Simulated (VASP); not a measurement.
# Si (P6/mmm) in VASP: a series of runs

The runs below take Si through single point, with PBE+D3(BJ), PBEsol.

Program: VASP 6.6.1. These are calculated values, not measurements. Logs are shortened: lines on timing, memory, paths and dates and some standing lists are left out, and cuts for length are marked.

**1. The crystal as given**

Symmetry: P6/mmm, No. 191, hexagonal system. The conventional cell has a = 2.654 Å, b = 2.654 Å, c = 2.415 Å, α = 90.00°, β = 90.00°, γ = 120.00°. Around Si (site symmetry 6/mmm) lie 8 Si at 2.41 to 2.65 Å.

This isn't the form of Si at room conditions, which is diamond.

**2. Single point, PBE+D3(BJ)**

INCAR

```
ALGO = Normal
EDIFF = 1E-6
ENCUT = 520
GGA = PE
ISIF = 2
ISMEAR = 1
IVDW = 12
LASPH = True
LCHARG = False
LREAL = False
LWAVE = False
NBANDS = 8
NELM = 100
PREC = Accurate
SIGMA = 0.1
```

KPOINTS

```
k-points
0
Gamma
  10 10 9
```

POSCAR

```
Si
1.0
    2.6538719304      0.0000000000      0.0000000000
   -1.3269359652      2.2983205101      0.0000000000
    0.0000000000      0.0000000000      2.4147288820
Si
1
Direct
    0.0000000000      0.0000000000      0.0000000000
```

Potentials or basis: VASP PAW PBE potentials, release 64 (Si).

Launch:

```bash
> cat potpaw_PBE.64/Si/POTCAR > POTCAR
> mpirun -np 1 vasp_std > vasp.out
```

OUTCAR:

```text
EDIFF = 1E-6
   ENCUT = 520
   GGA = PE
   ISIF = 2
   ISMEAR = 1
   IVDW = 12
   LASPH = True
   LREAL = False
   NELM = 100
   PREC = Accurate
 IVDW          = 12

 ion  position               nearest neighbor table
   1  0.000  0.000  0.000-

  LATTYP: Found a hexagonal cell.
 ALAT       =     2.6538719304
 C/A-ratio  =     0.9098890019

  Lattice vectors:

 A1 = (   2.6538719304,   0.0000000000,   0.0000000000)
 A2 = (  -1.3269359652,   2.2983205101,   0.0000000000)
 A3 = (   0.0000000000,   0.0000000000,   2.4147288820)

Analysis of symmetry for initial positions (statically):
=====================================================================
 Subroutine PRICEL returns:
 Original cell was already a primitive cell.

 Routine SETGRP: Setting up the symmetry group for a
 hexagonal supercell.

 Subroutine GETGRP returns: Found 24 space group operations
 (whereof 24 operations were pure point group operations)
 out of a pool of 24 trial point group operations.

The static configuration has the point symmetry D_6h.

Analysis of symmetry for dynamics (positions and initial velocities):
=====================================================================
 Subroutine PRICEL returns:
 Original cell was already a primitive cell.

 Routine SETGRP: Setting up the symmetry group for a
 hexagonal supercell.

 Subroutine GETGRP returns: Found 24 space group operations
 (whereof 24 operations were pure point group operations)
 out of a pool of 24 trial point group operations.

The dynamic configuration has the point symmetry D_6h.

 Subroutine INISYM returns: Found 24 space group operations
 (whereof 24 operations are pure point group operations),
 and found     1 'primitive' translations

----------------------------------------------------------------------------------------

                                     Primitive cell

  volume of cell :      14.7285

  direct lattice vectors                    reciprocal lattice vectors
     2.653871930  0.000000000  0.000000000     0.376807934  0.217550162  0.000000000
    -1.326935965  2.298320510  0.000000000     0.000000000  0.435100325  0.000000000
     0.000000000  0.000000000  2.414728882     0.000000000  0.000000000  0.414125166

  length of vectors
     2.653871930  2.653871930  2.414728882     0.435100325  0.435100325  0.414125166

  position of ions in fractional coordinates (direct lattice)
     0.000000000  0.000000000  0.000000000

  ion indices of the primitive-cell ions
   primitive index   ion index
                 1           1

----------------------------------------------------------------------------------------

 KPOINTS: k-points

Automatic generation of k-mesh.
 Grid dimensions read from file:
 generate k-points for:   10   10    9

 Generating k-lattice:

  Cartesian coordinates                     Fractional coordinates (reciprocal lattice)
     0.037680793  0.021755016  0.000000000     0.100000000 -0.000000000  0.000000000
     0.000000000  0.043510032  0.000000000     0.000000000  0.100000000  0.000000000
     0.000000000  0.000000000  0.046013907     0.000000000  0.000000000  0.111111111

  Length of vectors
     0.043510032  0.043510032  0.046013907

  Shift w.r.t. Gamma in fractional coordinates (k-lattice)
     0.000000000  0.000000000  0.000000000

 Subroutine IBZKPT returns following result:
 ===========================================

 Found     70 irreducible k-points:

 Following reciprocal coordinates:
            Coordinates               Weight
  0.000000  0.000000  0.000000      1.000000
  0.100000  0.000000  0.000000      6.000000
  0.200000  0.000000  0.000000      6.000000
  0.300000  0.000000  0.000000      6.000000
  0.400000  0.000000  0.000000      6.000000
  0.500000  0.000000  0.000000      3.000000
[... 16 lines left out ...]
  0.300000  0.100000  0.111111     24.000000
  0.400000  0.100000  0.111111     24.000000
 [... further k-points ...]
   k-points           NKPTS =     70   k-points in BZ     NKDIM =     70   number of bands    NBANDS=      8
   number of dos      NEDOS =    301   number of ions     NIONS =      1
   total plane-waves  NPLWV =   7200
   dimension x,y,z NGX =    20 NGY =   20 NGZ =   18
   dimension x,y,z NGXF=    40 NGYF=   40 NGZF=   36
   ions per type =               1
   NGX,Y,Z   is equivalent  to a cutoff of  12.53, 12.53, 12.39 a.u.
   NGXF,Y,Z  is equivalent  to a cutoff of  25.06, 25.06, 24.78 a.u.
 SYSTEM =  unknown system
   PREC   = accura    normal or accurate (medium, high low for compatibility)
   ISTART =      0    job   : 0-new  1-cont  2-samecut
   ICHARG =      2    charge: 1-file 2-atom 10-const
   ISPIN  =      1    spin polarized calculation?
   LNONCOLLINEAR =      F non collinear calculations
   LSORBIT =      F    spin-orbit coupling
   LASPH  =      T    aspherical Exc in radial PAW
   ENCUT  =  520.0 eV  38.22 Ry    6.18 a.u.   4.93  4.93  4.49*2*pi/ulx,y,z
   NELM   =    100;   NELMIN=  2; NELMDL= -5     # of ELM steps
   EDIFF  = 0.1E-05   stopping-criterion for ELM
   LREAL  =      F    real-space projection
   EDIFFG = 0.1E-04   stopping-criterion for IOM
   NSW    =      0    number of steps for IOM
   IBRION =     -1    ionic relax: 0-MD 1-quasi-New 2-CG
   NFREE  =      0    steps in history (QN), initial steepest desc. (CG)
   ISIF   =      2    stress and relaxation
   ISYM   =      2    0-nonsym 1-usesym 2-fastsym
   POTIM  = 0.5000    time-step for ionic-motion
   TEBEG  =    0.0;   TEEND  =   0.0 temperature during run
   PSTRESS=    0.0 pullay stress
   NELECT =       4.0000    total number of electrons
   NUPDOWN=      -1.0000    fix difference up-down
   EMIN   =  10.00;   EMAX   =-10.00  energy-range for DOS
   EFERMI =   0.00;   METHOD = LEGACY
   ISMEAR =     1;   SIGMA  =   0.10  broadening in eV -4-tet -1-fermi 0-gaus
   EFERMI_NEDOS =   21; number of points for ismear=-14 and -15
   IALGO  =     38    algorithm
   IMIX   =      4    mixing-type and parameters
     AMIX     =   0.40;   BMIX     =  1.00
     AMIX_MAG =   1.60;   BMIX_MAG =  1.00
  volume/ion in A,a.u.               =      14.73        99.39
  Fermi-wavevector in a.u.,A,eV,Ry     =   1.060169  2.003429 15.292387  1.123959
  Thomas-Fermi vector in A             =   2.195541
   LORBIT       =      0    0 simple, 1 ext, 2 COOP (PROOUT), +10 PAW based schemes
   GGA     = PE    functional components
   LHFCALC =     F    Hartree Fock is set to
   AEXX    =    0.0000 exact exchange contribution
   IVDW    =    12    specifies the selected vdW correction
   LEPSILON=     F    determine dielectric tensor
   LRPA    =     F    only Hartree local field effects (RPA)
 non-spin polarized calculation
 Methfessel and Paxton  Order N= 1 SIGMA  =   0.10
  energy-cutoff  :      520.00
  volume of cell :       14.73
 maximum number of plane-waves:       411
 NGX is ok and might be reduce to    20
   NGX =  9   NGY =  9   NGZ =  9

 number of electron       4.0000000 magnetization

 Free energy of the ion-electron system (eV)
  ---------------------------------------------------
  ext. energy  EPLUGINS =         0.00000000
  ---------------------------------------------------
  free energy    TOTEN  =        -5.11244599 eV

  energy without entropy =       -5.11239695  energy(sigma->0) =       -5.11242964

 E-fermi :   9.6428     XC(G=0): -11.0505

 val. band max:        9.5585721574   @ k =   0.2000   0.2000   0.2222
 cond. band min:       9.6793853503   @ k =   0.3000   0.2000   0.2222
 fundamental gap:      0.1208131930
 Fermi energy:         9.6428001268

 k-point     1 :       0.0000    0.0000    0.0000
  band No.  band energies     occupation
      1      -4.4513      2.00000
      2      17.4384      0.00000
      3      18.6983      0.00000
      4      19.3335      0.00000
      5      19.3335      0.00000
      6      21.5486      0.00000
      7      21.5486      0.00000
      8      26.8281      0.00000

 k-point     2 :       0.1000    0.0000    0.0000
  band No.  band energies     occupation
      1      -4.1781      2.00000
      2      15.6940      0.00000
      3      18.0316      0.00000
      4      18.6415      0.00000
      5      18.9252      0.00000
      6      21.6516      0.00000
      7      23.3269      0.00000
      8      29.1966      0.00000

 k-point     3 :       0.2000    0.0000    0.0000
  band No.  band energies     occupation
      1      -3.3613      2.00000
      2      12.1417      0.00000
      3      16.4629      0.00000
      4      17.6273      0.00000
      5      19.6024      0.00000
      6      22.3905      0.00000
      7      26.3098      0.00000
      8      31.2413      0.00000

 k-point     4 :       0.3000    0.0000    0.0000
  band No.  band energies     occupation
      1      -2.0105      2.00000
      2       8.5111      2.00000
      3      15.3000      0.00000
      4      16.7106      0.00000
      5      20.7132      0.00000
      6      23.7035      0.00000
      7      29.7581      0.00000
      8      29.8535      0.00000

 k-point     5 :       0.4000    0.0000    0.0000
  band No.  band energies     occupation
      1      -0.1503      2.00000
      2       5.2237      2.00000
      3      14.5960      0.00000
      4      16.0945      0.00000
      5      22.1851      0.00000
      6      25.4418      0.00000
      7      27.2491      0.00000
      8      30.9634      0.00000
[... 177 lines left out ...]
 k-point    22 :       0.2000    0.1000    0.1111
  band No.  band energies     occupation
      1      -2.2481      2.00000
      2      10.6202     -0.00000
      3      13.3157      0.00000
      4      16.5019      0.00000
      5      21.3404      0.00000
      6      25.0678      0.00000
      7      27.6945      0.00000
      8      28.8639      0.00000

 k-point    23 :       0.3000    0.1000    0.1111
  band No.  band energies     occupation
      1      -0.6420      2.00000
      2       7.2598      2.00000
      3      12.3240      0.00000
      4      17.4915      0.00000
      5      20.7471      0.00000
      6      25.6370      0.00000
      7      27.4904      0.00000
      8      30.1581      0.00000

 k-point    24 :       0.4000    0.1000    0.1111
  band No.  band energies     occupation
      1       1.4294      2.00000
      2       4.2503      2.00000
      3      11.8402      0.00000
      4      18.2664      0.00000
      5      21.2115      0.00000
      6      23.1679      0.00000
      7      29.3176      0.00000
      8      29.8884      0.00000

 [... further k-points ...]

------------------------ aborting loop because EDIFF is reached ----------------------------------------

 Edisp (eV)   -0.42290

 E8    (eV) :    -0.1734

  FORCE on cell =-STRESS in cart. coord.  units (eV):
  Direction    XX          YY          ZZ          XY          YZ          ZX
  --------------------------------------------------------------------------------------
  -------------------------------------------------------------------------------------
  Total       0.00716     0.00716    -0.03680     0.00000    -0.00000     0.00000
  in kB       0.77910     0.77910    -4.00289     0.00000    -0.00000     0.00000
  external pressure =       -0.81 kB  Pullay stress =        0.00 kB

 VOLUME and BASIS-vectors are now :
 -----------------------------------------------------------------------------
  energy-cutoff  :      520.00
  volume of cell :       14.73
      direct lattice vectors                 reciprocal lattice vectors
     2.653871930  0.000000000  0.000000000     0.376807934  0.217550162  0.000000000
    -1.326935965  2.298320510  0.000000000     0.000000000  0.435100325  0.000000000
     0.000000000  0.000000000  2.414728882     0.000000000  0.000000000  0.414125166

 POSITION                                       TOTAL-FORCE (eV/Angst)
 -----------------------------------------------------------------------------------
      0.00000      0.00000      0.00000         0.000000      0.000000      0.000000
 -----------------------------------------------------------------------------------
    total drift:                               -0.000000     -0.000000      0.000000

  FREE ENERGIE OF THE ION-ELECTRON SYSTEM (eV)
  ---------------------------------------------------
  free  energy   TOTEN  =        -5.5353499187 eV

  energy  without entropy=       -5.5353008713  energy(sigma->0) =       -5.53533357
```

It took 3.4 s on 1 thread of Intel Xeon 6975P-C (Granite Rapids), shared host; peak memory 0.12 GiB.

What came out:

```yaml
Free_energy: -5.5353 eV
Pressure: -0.1 GPa
Band_gap_on_the_k_mesh: none (metal or under the smearing width)
Dispersion_energy_per_atom: -0.423 eV
```

Stress tensor (GPa, compression positive):
```
 0.08  0.00  0.00
 0.00  0.08  0.00
 0.00  0.00 -0.40
```

Levels at points of the mesh, in eV from the Fermi level:
| k point | band 1 | band 2 | band 3 | band 4 | band 5 |
| --- | --- | --- | --- | --- | --- |
| (0.00, 0.00, 0.00) | -14.09 | 7.80 | 9.06 | 9.69 | 9.69 |
| (0.50, 0.00, 0.00) | -7.87 | -6.82 | 4.72 | 6.24 | 13.69 |

Caveat: pairwise dispersion overbinds metals, which lowers pressure and volume.

**3. Single point, PBEsol**

This run uses another cell than the first one, of 14.99 Å³/atom, 1.018 times its volume.

INCAR

```
PREC = Accurate
ENCUT = 520
EDIFF = 1E-7
ISMEAR = 1
SIGMA = 0.1
LREAL = F
LASPH = T
NELM = 80
ALGO = Normal
ISIF = 2
LWAVE = F
LCHARG = T
GGA = PS
LELF = T
LVHAR = T
NBANDS = 8
```

KPOINTS

```
regular mesh
0
Gamma
  10 10 9
```

POSCAR

```
Si
1.0
    2.6708894108      0.0000000000      0.0000000000
   -1.3354447054      2.3130580804      0.0000000000
    0.0000000000      0.0000000000      2.4262981259
Si
1
Direct
    0.0000000000      0.0000000000      0.0000000000
```

Potentials or basis: VASP PAW PBE potentials, release 64 (Si).

Launch:

```bash
> cat potpaw_PBE.64/Si/POTCAR > POTCAR
> mpirun -np 1 vasp_std > vasp.out
```

Wall time 3.6 s (1 thread of Intel Xeon 6975P-C (Granite Rapids), shared host); peak memory 0.12 GiB.

It converged, with:

```yaml
Free_energy: -5.5499 eV
Pressure: 0.1 GPa
Band_gap_on_the_k_mesh: none (metal or under the smearing width)
```

Stress tensor (GPa, compression positive):
```
 0.20  0.00  0.00
 0.00  0.20  0.00
 0.00  0.00 -0.03
```

Levels at points of the mesh, in eV from the Fermi level:
| k point | band 1 | band 2 | band 3 | band 4 | band 5 |
| --- | --- | --- | --- | --- | --- |
| (0.00, 0.00, 0.00) | -13.94 | 7.82 | 8.95 | 9.47 | 9.47 |
| (0.50, 0.00, 0.00) | -7.83 | -6.73 | 4.61 | 6.21 | 13.47 |

Caveat: the PAW data sets were made with another functional, which shifts forces and pressure a little.
